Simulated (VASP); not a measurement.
# Cr2O3 (Eskolaite) with AM05 + U: from relaxation to properties, part 8 of 10

What structure and properties does AM05 + U give Cr2O3 (Eskolaite), and how near are they to the measured ones? The start is a cell from a database of measured crystal structures.

VASP 6.6.1; AM05, DFT+U (Cr d 5 eV), spin-polarised from a ferromagnetic start; plane waves and PAW (Cr_pv, O).

Still holding for the runs below: The magnetic state follows from one typed start and may not be the lowest. Experiment finds antiferromagnetic order in this phase (below 307 K, arxiv:2307.11956), so this ferromagnetic run describes another state.

So far, gap on the k-mesh (eV): step 3 (full relaxation (AM05 + U)) 2.77; step 7 (total and projected DOS (AM05 + U)) 2.76. The relaxed cell has a = 5.051, c = 13.663 Å (conventional setting).

### 9. Electric field gradients (AM05 + U)

Field gradients probe how far the charge around each nucleus departs from cubic symmetry; LASPH keeps the non-spherical terms inside the spheres.

Contents of INCAR:

```
SYSTEM = Cr2O3
PREC = Accurate
ENCUT = 520
EDIFF = 1E-07
NELM = 100
ISMEAR = 0
SIGMA = 0.05
LREAL = .FALSE.
ALGO = Normal
GGA = AM
NBANDS = 64
ISPIN = 2
MAGMOM = 3.042 3.042 3.042 3.042 -0.098 -0.098 -0.098 -0.098 -0.098 -0.098
LDAU = .TRUE.
LDAUTYPE = 2
LDAUL = 2 -1
LDAUU = 5 0
LDAUJ = 0 0
LDAUPRINT = 1
LASPH = .TRUE.
LMAXMIX = 4
LORBIT = 11
LWAVE = .FALSE.
LCHARG = .FALSE.
KPAR = 8
LEFG = .TRUE.
```

Contents of POSCAR:

```
Cr2O3
1.0
    2.5256403865      1.4581791570      4.5542155452
   -2.5256403865      1.4581791570      4.5542155452
    0.0000000000     -2.9163583140      4.5542155452
Cr O
4 6
Direct
    0.3496014528      0.3496014528      0.3496014528
    0.1503985472      0.1503985472      0.1503985472
    0.6503985472      0.6503985472      0.6503985472
    0.8496014528      0.8496014528      0.8496014528
    0.5506155540      0.9493844460      0.2500000000
    0.2500000000      0.5506155540      0.9493844460
    0.9493844460      0.2500000000      0.5506155540
    0.4493844460      0.0506155540      0.7500000000
    0.7500000000      0.4493844460      0.0506155540
    0.0506155540      0.7500000000      0.4493844460
```

Contents of KPOINTS:

```
Automatic mesh
0
Gamma
7 7 7
0 0 0
```

PAW data sets: Cr_pv and O (PBE family, release 64).

On the command line:

```console
$ mpirun -np 8 vasp_std
```

Log:

```text
[... set-up lines as in an earlier step ...]
 entering main loop
       N       E                     dE             d eps       ncg     rms          rms(c)
[... 15 cycles as in an earlier step ...]
DAV:  16    -0.778346071518E+02   -0.12369E-05   -0.12252E-06 11632   0.562E-03    0.381E-03
DAV:  17    -0.778346072869E+02   -0.13510E-06   -0.31837E-07 10880   0.327E-03    0.109E-03
DAV:  18    -0.778346074015E+02   -0.11453E-06   -0.66955E-08  7896   0.136E-03    0.612E-04
DAV:  19    -0.778346074036E+02   -0.20955E-08   -0.13349E-08  7040   0.601E-04
ion   1
     0.0000000    -0.0000000     0.0000000     0.4761458     0.0000000     0.0000000
     0.0000434    -0.0000000     0.0000000     0.4761458     0.0000000     0.0000000
     0.0000597    -0.0000000     0.0000000     0.4761457     0.0000000     0.0000000
     0.0000823    -0.0000000     0.0000000     0.4761457     0.0000000     0.0000000
     0.0001133    -0.0000000     0.0000000     0.4761457     0.0000000     0.0000000

     0.0000000     0.0000000     0.0000000    -3.0751630     0.0000000     0.0000002
     0.0000434     0.0000000     0.0000000    -3.0750970     0.0000000     0.0000002
     0.0000597     0.0000000     0.0000000    -3.0750580     0.0000000     0.0000002
     0.0000823     0.0000000     0.0000000    -3.0749935     0.0000000     0.0000002
     0.0001133     0.0000000     0.0000000    -3.0748876     0.0000000     0.0000002

ion   2
     0.0000000     0.0000000     0.0000000     0.4761458    -0.0000000     0.0000000
     0.0000434     0.0000000     0.0000000     0.4761458    -0.0000000     0.0000000
     0.0000597     0.0000000     0.0000000     0.4761457    -0.0000000     0.0000000
     0.0000823     0.0000000     0.0000000     0.4761457    -0.0000000     0.0000000
     0.0001133     0.0000000     0.0000000     0.4761457    -0.0000000     0.0000000

     0.0000000    -0.0000000     0.0000000    -3.0751630    -0.0000000     0.0000002
     0.0000434    -0.0000000     0.0000000    -3.0750970    -0.0000000     0.0000002
     0.0000597    -0.0000000     0.0000000    -3.0750580    -0.0000000     0.0000002
     0.0000823    -0.0000000     0.0000000    -3.0749935    -0.0000000     0.0000002
     0.0001133    -0.0000000     0.0000000    -3.0748876    -0.0000000     0.0000002

ion   3
     0.0000000    -0.0000000     0.0000000     0.4761458     0.0000000     0.0000000
     0.0000434    -0.0000000     0.0000000     0.4761458     0.0000000     0.0000000
     0.0000597    -0.0000000     0.0000000     0.4761457     0.0000000     0.0000000
     0.0000823    -0.0000000     0.0000000     0.4761457     0.0000000     0.0000000
     0.0001133    -0.0000000     0.0000000     0.4761457     0.0000000     0.0000000

     0.0000000     0.0000000     0.0000000    -3.0751630     0.0000000     0.0000002
     0.0000434     0.0000000     0.0000000    -3.0750970     0.0000000     0.0000002
     0.0000597     0.0000000     0.0000000    -3.0750580     0.0000000     0.0000002
     0.0000823     0.0000000     0.0000000    -3.0749935     0.0000000     0.0000002
     0.0001133     0.0000000     0.0000000    -3.0748876     0.0000000     0.0000002

ion   4
     0.0000000     0.0000000     0.0000000     0.4761458    -0.0000000     0.0000000
     0.0000434     0.0000000     0.0000000     0.4761458    -0.0000000     0.0000000
     0.0000597     0.0000000     0.0000000     0.4761457    -0.0000000     0.0000000
     0.0000823     0.0000000     0.0000000     0.4761457    -0.0000000     0.0000000
     0.0001133     0.0000000     0.0000000     0.4761457    -0.0000000     0.0000000

     0.0000000    -0.0000000     0.0000000    -3.0751630    -0.0000000     0.0000002
     0.0000434    -0.0000000     0.0000000    -3.0750970    -0.0000000     0.0000002
     0.0000597    -0.0000000     0.0000000    -3.0750580    -0.0000000     0.0000002
     0.0000823    -0.0000000     0.0000000    -3.0749935    -0.0000000     0.0000002
     0.0001133    -0.0000000     0.0000000    -3.0748876    -0.0000000     0.0000002

ion   5
     0.0000000     0.0000000     7.8851434     0.0713055    -0.0000000    -3.3394697
     0.0000293     0.0000000     7.8851433     0.0713055    -0.0000000    -3.3394696
     0.0000403     0.0000000     7.8851432     0.0713055    -0.0000000    -3.3394696
     0.0000555     0.0000000     7.8851431     0.0713055    -0.0000000    -3.3394696
     0.0000765     0.0000000     7.8851429     0.0713055    -0.0000000    -3.3394695

     0.0000000     0.0000000    25.8308860     0.4093848    -0.0000000   -10.5110448
     0.0000293     0.0000000    25.8308792     0.4093847    -0.0000000   -10.5110421
     0.0000403     0.0000000    25.8308746     0.4093846    -0.0000000   -10.5110403
     0.0000555     0.0000000    25.8308669     0.4093844    -0.0000000   -10.5110372
     0.0000765     0.0000000    25.8308538     0.4093842    -0.0000000   -10.5110320

ion   6
     0.0000000     2.8920656    -3.9425717     0.0713055    -6.8287345     1.6697348
     0.0000293     2.8920655    -3.9425716     0.0713055    -6.8287344     1.6697348
     0.0000403     2.8920655    -3.9425716     0.0713055    -6.8287344     1.6697348
     0.0000555     2.8920655    -3.9425716     0.0713055    -6.8287343     1.6697348
     0.0000765     2.8920654    -3.9425715     0.0713055    -6.8287341     1.6697347

     0.0000000     9.1028318   -12.9154430     0.4093848   -22.3702035     5.2555224
     0.0000293     9.1028295   -12.9154396     0.4093847   -22.3701976     5.2555211
     0.0000403     9.1028279   -12.9154373     0.4093846   -22.3701936     5.2555202
     0.0000555     9.1028252   -12.9154334     0.4093844   -22.3701869     5.2555186
     0.0000765     9.1028207   -12.9154269     0.4093842   -22.3701756     5.2555160

ion   7
     0.0000000    -2.8920656    -3.9425717     0.0713055     6.8287345     1.6697348
     0.0000293    -2.8920655    -3.9425716     0.0713055     6.8287344     1.6697348
     0.0000403    -2.8920655    -3.9425716     0.0713055     6.8287344     1.6697348
     0.0000555    -2.8920655    -3.9425716     0.0713055     6.8287343     1.6697348
     0.0000765    -2.8920654    -3.9425715     0.0713055     6.8287341     1.6697347

     0.0000000    -9.1028318   -12.9154430     0.4093848    22.3702035     5.2555224
     0.0000293    -9.1028295   -12.9154396     0.4093847    22.3701976     5.2555211
     0.0000403    -9.1028279   -12.9154373     0.4093846    22.3701936     5.2555202
     0.0000555    -9.1028252   -12.9154334     0.4093844    22.3701869     5.2555186
     0.0000765    -9.1028207   -12.9154269     0.4093842    22.3701756     5.2555160

ion   8
     0.0000000     0.0000000     7.8851434     0.0713055    -0.0000000    -3.3394697
     0.0000293     0.0000000     7.8851433     0.0713055    -0.0000000    -3.3394696
     0.0000403     0.0000000     7.8851432     0.0713055    -0.0000000    -3.3394696
     0.0000555     0.0000000     7.8851431     0.0713055    -0.0000000    -3.3394696
     0.0000765     0.0000000     7.8851429     0.0713055    -0.0000000    -3.3394695

     0.0000000     0.0000000    25.8308860     0.4093848    -0.0000000   -10.5110448
     0.0000293     0.0000000    25.8308792     0.4093847    -0.0000000   -10.5110421
     0.0000403     0.0000000    25.8308746     0.4093846    -0.0000000   -10.5110403
     0.0000555     0.0000000    25.8308669     0.4093844    -0.0000000   -10.5110372
     0.0000765     0.0000000    25.8308538     0.4093842    -0.0000000   -10.5110320

ion   9
     0.0000000     2.8920656    -3.9425717     0.0713055    -6.8287345     1.6697348
     0.0000293     2.8920655    -3.9425716     0.0713055    -6.8287344     1.6697348
     0.0000403     2.8920655    -3.9425716     0.0713055    -6.8287344     1.6697348
     0.0000555     2.8920655    -3.9425716     0.0713055    -6.8287343     1.6697348
     0.0000765     2.8920654    -3.9425715     0.0713055    -6.8287341     1.6697347

     0.0000000     9.1028318   -12.9154430     0.4093848   -22.3702035     5.2555224
     0.0000293     9.1028295   -12.9154396     0.4093847   -22.3701976     5.2555211
     0.0000403     9.1028279   -12.9154373     0.4093846   -22.3701936     5.2555202
     0.0000555     9.1028252   -12.9154334     0.4093844   -22.3701869     5.2555186
     0.0000765     9.1028207   -12.9154269     0.4093842   -22.3701756     5.2555160

ion  10
     0.0000000    -2.8920656    -3.9425717     0.0713055     6.8287345     1.6697348
     0.0000293    -2.8920655    -3.9425716     0.0713055     6.8287344     1.6697348
     0.0000403    -2.8920655    -3.9425716     0.0713055     6.8287344     1.6697348
     0.0000555    -2.8920655    -3.9425716     0.0713055     6.8287343     1.6697348
     0.0000765    -2.8920654    -3.9425715     0.0713055     6.8287341     1.6697347

     0.0000000    -9.1028318   -12.9154430     0.4093848    22.3702035     5.2555224
     0.0000293    -9.1028295   -12.9154396     0.4093847    22.3701976     5.2555211
     0.0000403    -9.1028279   -12.9154373     0.4093846    22.3701936     5.2555202
     0.0000555    -9.1028252   -12.9154334     0.4093844    22.3701869     5.2555186
     0.0000765    -9.1028207   -12.9154269     0.4093842    22.3701756     5.2555160

   1 F= -.77834607E+02 E0= -.77834607E+02  d E =-.982454E-26  mag=    12.0000
```

The job ended after 79 s (8 MPI ranks of Intel Xeon Platinum 8375C at 2.90GHz (Ice Lake), shared host; peak memory 4.4 GiB; 10 min of CPU time).

Parts of OUTCAR (step 9):

```text
   NELECT =      84.0000    total number of electrons

atom =   1  type =  1  l = 2

 onsite density matrix

spin component  1

spin component  2

  0.0920  0.0672 -0.0000 -0.0125 -0.0000
  0.0672  0.1335  0.0000  0.0000 -0.0125
 -0.0000  0.0000  0.0491  0.0000 -0.0000
 -0.0125  0.0000  0.0000  0.1335 -0.0672
 -0.0000 -0.0125 -0.0000 -0.0672  0.0920

 occupancies and eigenvectors

  o =  0.0413  v =  0.0000  0.0000  0.0000  0.0000  0.0000  0.7898 -0.5955 -0.0000  0.0001 -0.1469      0.0000  0.0000  0.0000  0.0000  0.0000  0.0000  0.0000  0.0000  0.0000  0.0000
  o =  0.0413  v =  0.0000  0.0000  0.0000  0.0000  0.0000 -0.1469 -0.0001 -0.0000 -0.5955 -0.7898      0.0000  0.0000  0.0000  0.0000  0.0000  0.0000  0.0000  0.0000  0.0000  0.0000
  o =  0.0491  v =  0.0000  0.0000  0.0000  0.0000  0.0000  0.0000  0.0000 -1.0000  0.0000  0.0000      0.0000  0.0000  0.0000  0.0000  0.0000  0.0000  0.0000  0.0000  0.0000  0.0000
  o =  0.1842  v =  0.0000  0.0000  0.0000  0.0000  0.0000 -0.5855 -0.8033 -0.0000  0.0000  0.1090      0.0000  0.0000  0.0000  0.0000  0.0000  0.0000  0.0000  0.0000  0.0000  0.0000
  o =  0.1842  v =  0.0000  0.0000  0.0000  0.0000  0.0000  0.1090 -0.0000 -0.0000 -0.8033  0.5855      0.0000  0.0000  0.0000  0.0000  0.0000  0.0000  0.0000  0.0000  0.0000  0.0000
  o =  0.3203  v =  0.5628  0.8163 -0.0000 -0.0000 -0.1296  0.0000  0.0000  0.0000  0.0000  0.0000      0.0000  0.0000  0.0000  0.0000  0.0000  0.0000  0.0000  0.0000  0.0000  0.0000
  o =  0.3203  v =  0.1296 -0.0000  0.0000 -0.8163  0.5628  0.0000  0.0000  0.0000  0.0000  0.0000      0.0000  0.0000  0.0000  0.0000  0.0000  0.0000  0.0000  0.0000  0.0000  0.0000
  o =  0.9505  v =  0.7955 -0.5776 -0.0000  0.0000 -0.1832  0.0000  0.0000  0.0000  0.0000  0.0000      0.0000  0.0000  0.0000  0.0000  0.0000  0.0000  0.0000  0.0000  0.0000  0.0000
  o =  0.9505  v = -0.1832 -0.0000 -0.0000 -0.5776 -0.7955  0.0000  0.0000  0.0000  0.0000  0.0000      0.0000  0.0000  0.0000  0.0000  0.0000  0.0000  0.0000  0.0000  0.0000  0.0000
  o =  0.9584  v = -0.0000  0.0000 -1.0000  0.0000  0.0000  0.0000  0.0000  0.0000  0.0000  0.0000      0.0000  0.0000  0.0000  0.0000  0.0000  0.0000  0.0000  0.0000  0.0000  0.0000

atom =   2  type =  1  l = 2

 onsite density matrix

spin component  1

spin component  2

  0.0920 -0.0672  0.0000 -0.0125  0.0000
 -0.0672  0.1335  0.0000 -0.0000 -0.0125
  0.0000  0.0000  0.0491 -0.0000 -0.0000
 -0.0125 -0.0000 -0.0000  0.1335  0.0672
  0.0000 -0.0125 -0.0000  0.0672  0.0920

 occupancies and eigenvectors

  o =  0.0413  v =  0.0000  0.0000  0.0000  0.0000  0.0000 -0.7898 -0.5955 -0.0000 -0.0002 -0.1468      0.0000  0.0000  0.0000  0.0000  0.0000  0.0000  0.0000  0.0000  0.0000  0.0000
  o =  0.0413  v =  0.0000  0.0000  0.0000  0.0000  0.0000 -0.1468  0.0002  0.0000 -0.5955  0.7898      0.0000  0.0000  0.0000  0.0000  0.0000  0.0000  0.0000  0.0000  0.0000  0.0000
  o =  0.0491  v =  0.0000  0.0000  0.0000  0.0000  0.0000 -0.0000 -0.0000  1.0000  0.0000 -0.0000      0.0000  0.0000  0.0000  0.0000  0.0000  0.0000  0.0000  0.0000  0.0000  0.0000
  o =  0.1842  v =  0.0000  0.0000  0.0000  0.0000  0.0000 -0.5855  0.8033  0.0000  0.0000 -0.1090      0.0000  0.0000  0.0000  0.0000  0.0000  0.0000  0.0000  0.0000  0.0000  0.0000
  o =  0.1842  v =  0.0000  0.0000  0.0000  0.0000  0.0000  0.1090  0.0000  0.0000 -0.8033 -0.5855      0.0000  0.0000  0.0000  0.0000  0.0000  0.0000  0.0000  0.0000  0.0000  0.0000
  o =  0.3203  v =  0.5628 -0.8163  0.0000 -0.0000  0.1296  0.0000  0.0000  0.0000  0.0000  0.0000      0.0000  0.0000  0.0000  0.0000  0.0000  0.0000  0.0000  0.0000  0.0000  0.0000
  o =  0.3203  v =  0.1296  0.0000 -0.0000 -0.8163 -0.5628  0.0000  0.0000  0.0000  0.0000  0.0000      0.0000  0.0000  0.0000  0.0000  0.0000  0.0000  0.0000  0.0000  0.0000  0.0000
  o =  0.9505  v =  0.7955  0.5776  0.0000  0.0000  0.1832  0.0000  0.0000  0.0000  0.0000  0.0000      0.0000  0.0000  0.0000  0.0000  0.0000  0.0000  0.0000  0.0000  0.0000  0.0000
[...]
o =  0.1842  v =  0.0000  0.0000  0.0000  0.0000  0.0000 -0.5855  0.8033  0.0000 -0.0000 -0.1090      0.0000  0.0000  0.0000  0.0000  0.0000  0.0000  0.0000  0.0000  0.0000  0.0000
  o =  0.1842  v =  0.0000  0.0000  0.0000  0.0000  0.0000  0.1090 -0.0000  0.0000 -0.8033 -0.5855      0.0000  0.0000  0.0000  0.0000  0.0000  0.0000  0.0000  0.0000  0.0000  0.0000
  o =  0.3203  v =  0.5628 -0.8163  0.0000 -0.0000  0.1296  0.0000  0.0000  0.0000  0.0000  0.0000      0.0000  0.0000  0.0000  0.0000  0.0000  0.0000  0.0000  0.0000  0.0000  0.0000
  o =  0.3203  v =  0.1296  0.0000 -0.0000 -0.8163 -0.5628  0.0000  0.0000  0.0000  0.0000  0.0000      0.0000  0.0000  0.0000  0.0000  0.0000  0.0000  0.0000  0.0000  0.0000  0.0000
  o =  0.9505  v =  0.7955  0.5776  0.0000 -0.0000  0.1832  0.0000  0.0000  0.0000  0.0000  0.0000      0.0000  0.0000  0.0000  0.0000  0.0000  0.0000  0.0000  0.0000  0.0000  0.0000
  o =  0.9505  v =  0.1832  0.0000 -0.0000  0.5776 -0.7955  0.0000  0.0000  0.0000  0.0000  0.0000      0.0000  0.0000  0.0000  0.0000  0.0000  0.0000  0.0000  0.0000  0.0000  0.0000
  o =  0.9584  v =  0.0000 -0.0000  1.0000  0.0000 -0.0000  0.0000  0.0000  0.0000  0.0000  0.0000      0.0000  0.0000  0.0000  0.0000  0.0000  0.0000  0.0000  0.0000  0.0000  0.0000

 E-fermi :   5.5532

 spin component 1
 k-point     1 :       0.0000    0.0000    0.0000
  band No.  band energies     occupation
    ...
     44       4.3331      1.00000
     45       4.8108      1.00000
     46       5.0308      1.00000
     47       5.0308      1.00000
     48       5.1298      1.00000
     49       8.1739      0.00000
     50       8.1739      0.00000
     51       8.2530      0.00000
     52       8.2530      0.00000
     53       9.6591      0.00000
    ...

 k-point     2 :       0.1429   -0.0000    0.0000
  band No.  band energies     occupation
    ...
     44       4.4118      1.00000
     45       4.7478      1.00000
     46       4.8982      1.00000
     47       5.0210      1.00000
     48       5.1169      1.00000
     49       8.2078      0.00000
     50       8.2112      0.00000
     51       8.2972      0.00000
     52       8.3930      0.00000
     53       9.5825      0.00000
    ...

  Total        0.0848680      0.0848680      0.0317937      0.0000000      0.0000000      0.0000000
  in kB        1.3511612      1.3511612      0.5061798      0.0000000      0.0000000      0.0000000
  external PRESSURE =       1.0695007 kB  Pullay stress =       0.0000000 kB

 POSITION                                       TOTAL-FORCE (eV/Angst)
 -----------------------------------------------------------------------------------
      0.00000      0.00000      4.77648        -0.000000      0.000000     -0.007587
      0.00000      0.00000      2.05484        -0.000000      0.000000      0.007587
      0.00000      0.00000      8.88617        -0.000000     -0.000000      0.007587
      0.00000      0.00000     11.60780        -0.000000      0.000000     -0.007587
     -1.00715      1.45818      7.96988         0.002165      0.000000     -0.000000
     -0.75925     -1.60130      7.96988        -0.001082      0.001875     -0.000000
      1.76639      0.14313      7.96988        -0.001082     -0.001875     -0.000000
      1.00715     -1.45818      5.69277        -0.002165      0.000000     -0.000000
      0.75925      1.60130      5.69277         0.001082     -0.001875     -0.000000
     -1.76639     -0.14313      5.69277         0.001082      0.001875     -0.000000
 -----------------------------------------------------------------------------------
    total drift:                               -0.000000      0.000000      0.000000

  FREE ENERGIE OF THE ION-ELECTRON SYSTEM (eV)
  ---------------------------------------------------
  free  energy   TOTEN  =       -77.8346074036 eV

  energy  without entropy=      -77.8346074036  energy(sigma->0) =      -77.83460740

 Electric field gradients after diagonalization (V/A^2)
 (convention: |V_zz| > |V_xx| > |V_yy|)
----------------------------------------------------------------------
 ion       V_xx      V_yy      V_zz     asymmetry (V_yy - V_xx)/ V_zz
----------------------------------------------------------------------
   1      -2.010    -2.010     4.019       0.000
   2      -2.010    -2.010     4.019       0.000
   3      -2.010    -2.010     4.019       0.000
   4      -2.010    -2.010     4.019       0.000
   5      24.326    12.354   -36.680       0.326
   6      24.326    12.354   -36.680       0.326
   7      24.326    12.354   -36.680       0.326
   8      24.326    12.354   -36.680       0.326
   9      24.326    12.354   -36.680       0.326
  10      24.326    12.354   -36.680       0.326
----------------------------------------------------------------------

[... 13 parts as in an earlier step ...]

[... 12 further parts left out ...]
```

Numbers from this step:

* SCF cycles: 19
* Fermi energy: 5.553 eV
* pressure: 0.1070 GPa
* valence top at k: 0.4286, 0.1429, 0.1429
* conduction bottom at k: 0.4286, 0.4286, 0
* least direct gap at k: 0.4286, 0.2857, 0
* gap on the k-mesh: 2.770 eV
* least direct gap on the k-mesh: 2.857 eV

Electric field gradients, by row:

```
atom  Vxx (V/Å²)  Vyy (V/Å²)  Vzz (V/Å²)  asymmetry
 Cr1       -2.01       -2.01       4.019          0
 Cr2       -2.01       -2.01       4.019          0
 Cr3       -2.01       -2.01       4.019          0
 Cr4       -2.01       -2.01       4.019          0
  O5       24.33       12.35      -36.68      0.326
  O6       24.33       12.35      -36.68      0.326
  O7       24.33       12.35      -36.68      0.326
  O8       24.33       12.35      -36.68      0.326
  O9       24.33       12.35      -36.68      0.326
 O10       24.33       12.35      -36.68      0.326
```

The largest gradient, -36.68 V/Å², sits on O5 and like sites; times the quadrupole moment of a nucleus that has one, it gives the coupling that NMR and NQR see.

(Part 8 of 10 ends here.)

[Lines on the potential files, build, host, timing and source positions are cut from VASP's logs without a mark.]

[Logs are printed without paths, hosts, clocks, repeated set-up lines and the standing remarks that a program may print on its own settings, such as how far it seeks lower states.]

[Hosts, paths, dates, database ids (printed as entryN), source tags and the programs' standing remarks are cut or masked in the printed files.]

[A measured line is paired with the nearest computed mode of its activity, which favours agreement.]

[In band tables of VASP the shares of atoms and orbitals are scaled to a sum of 1 inside the atoms' spheres.]
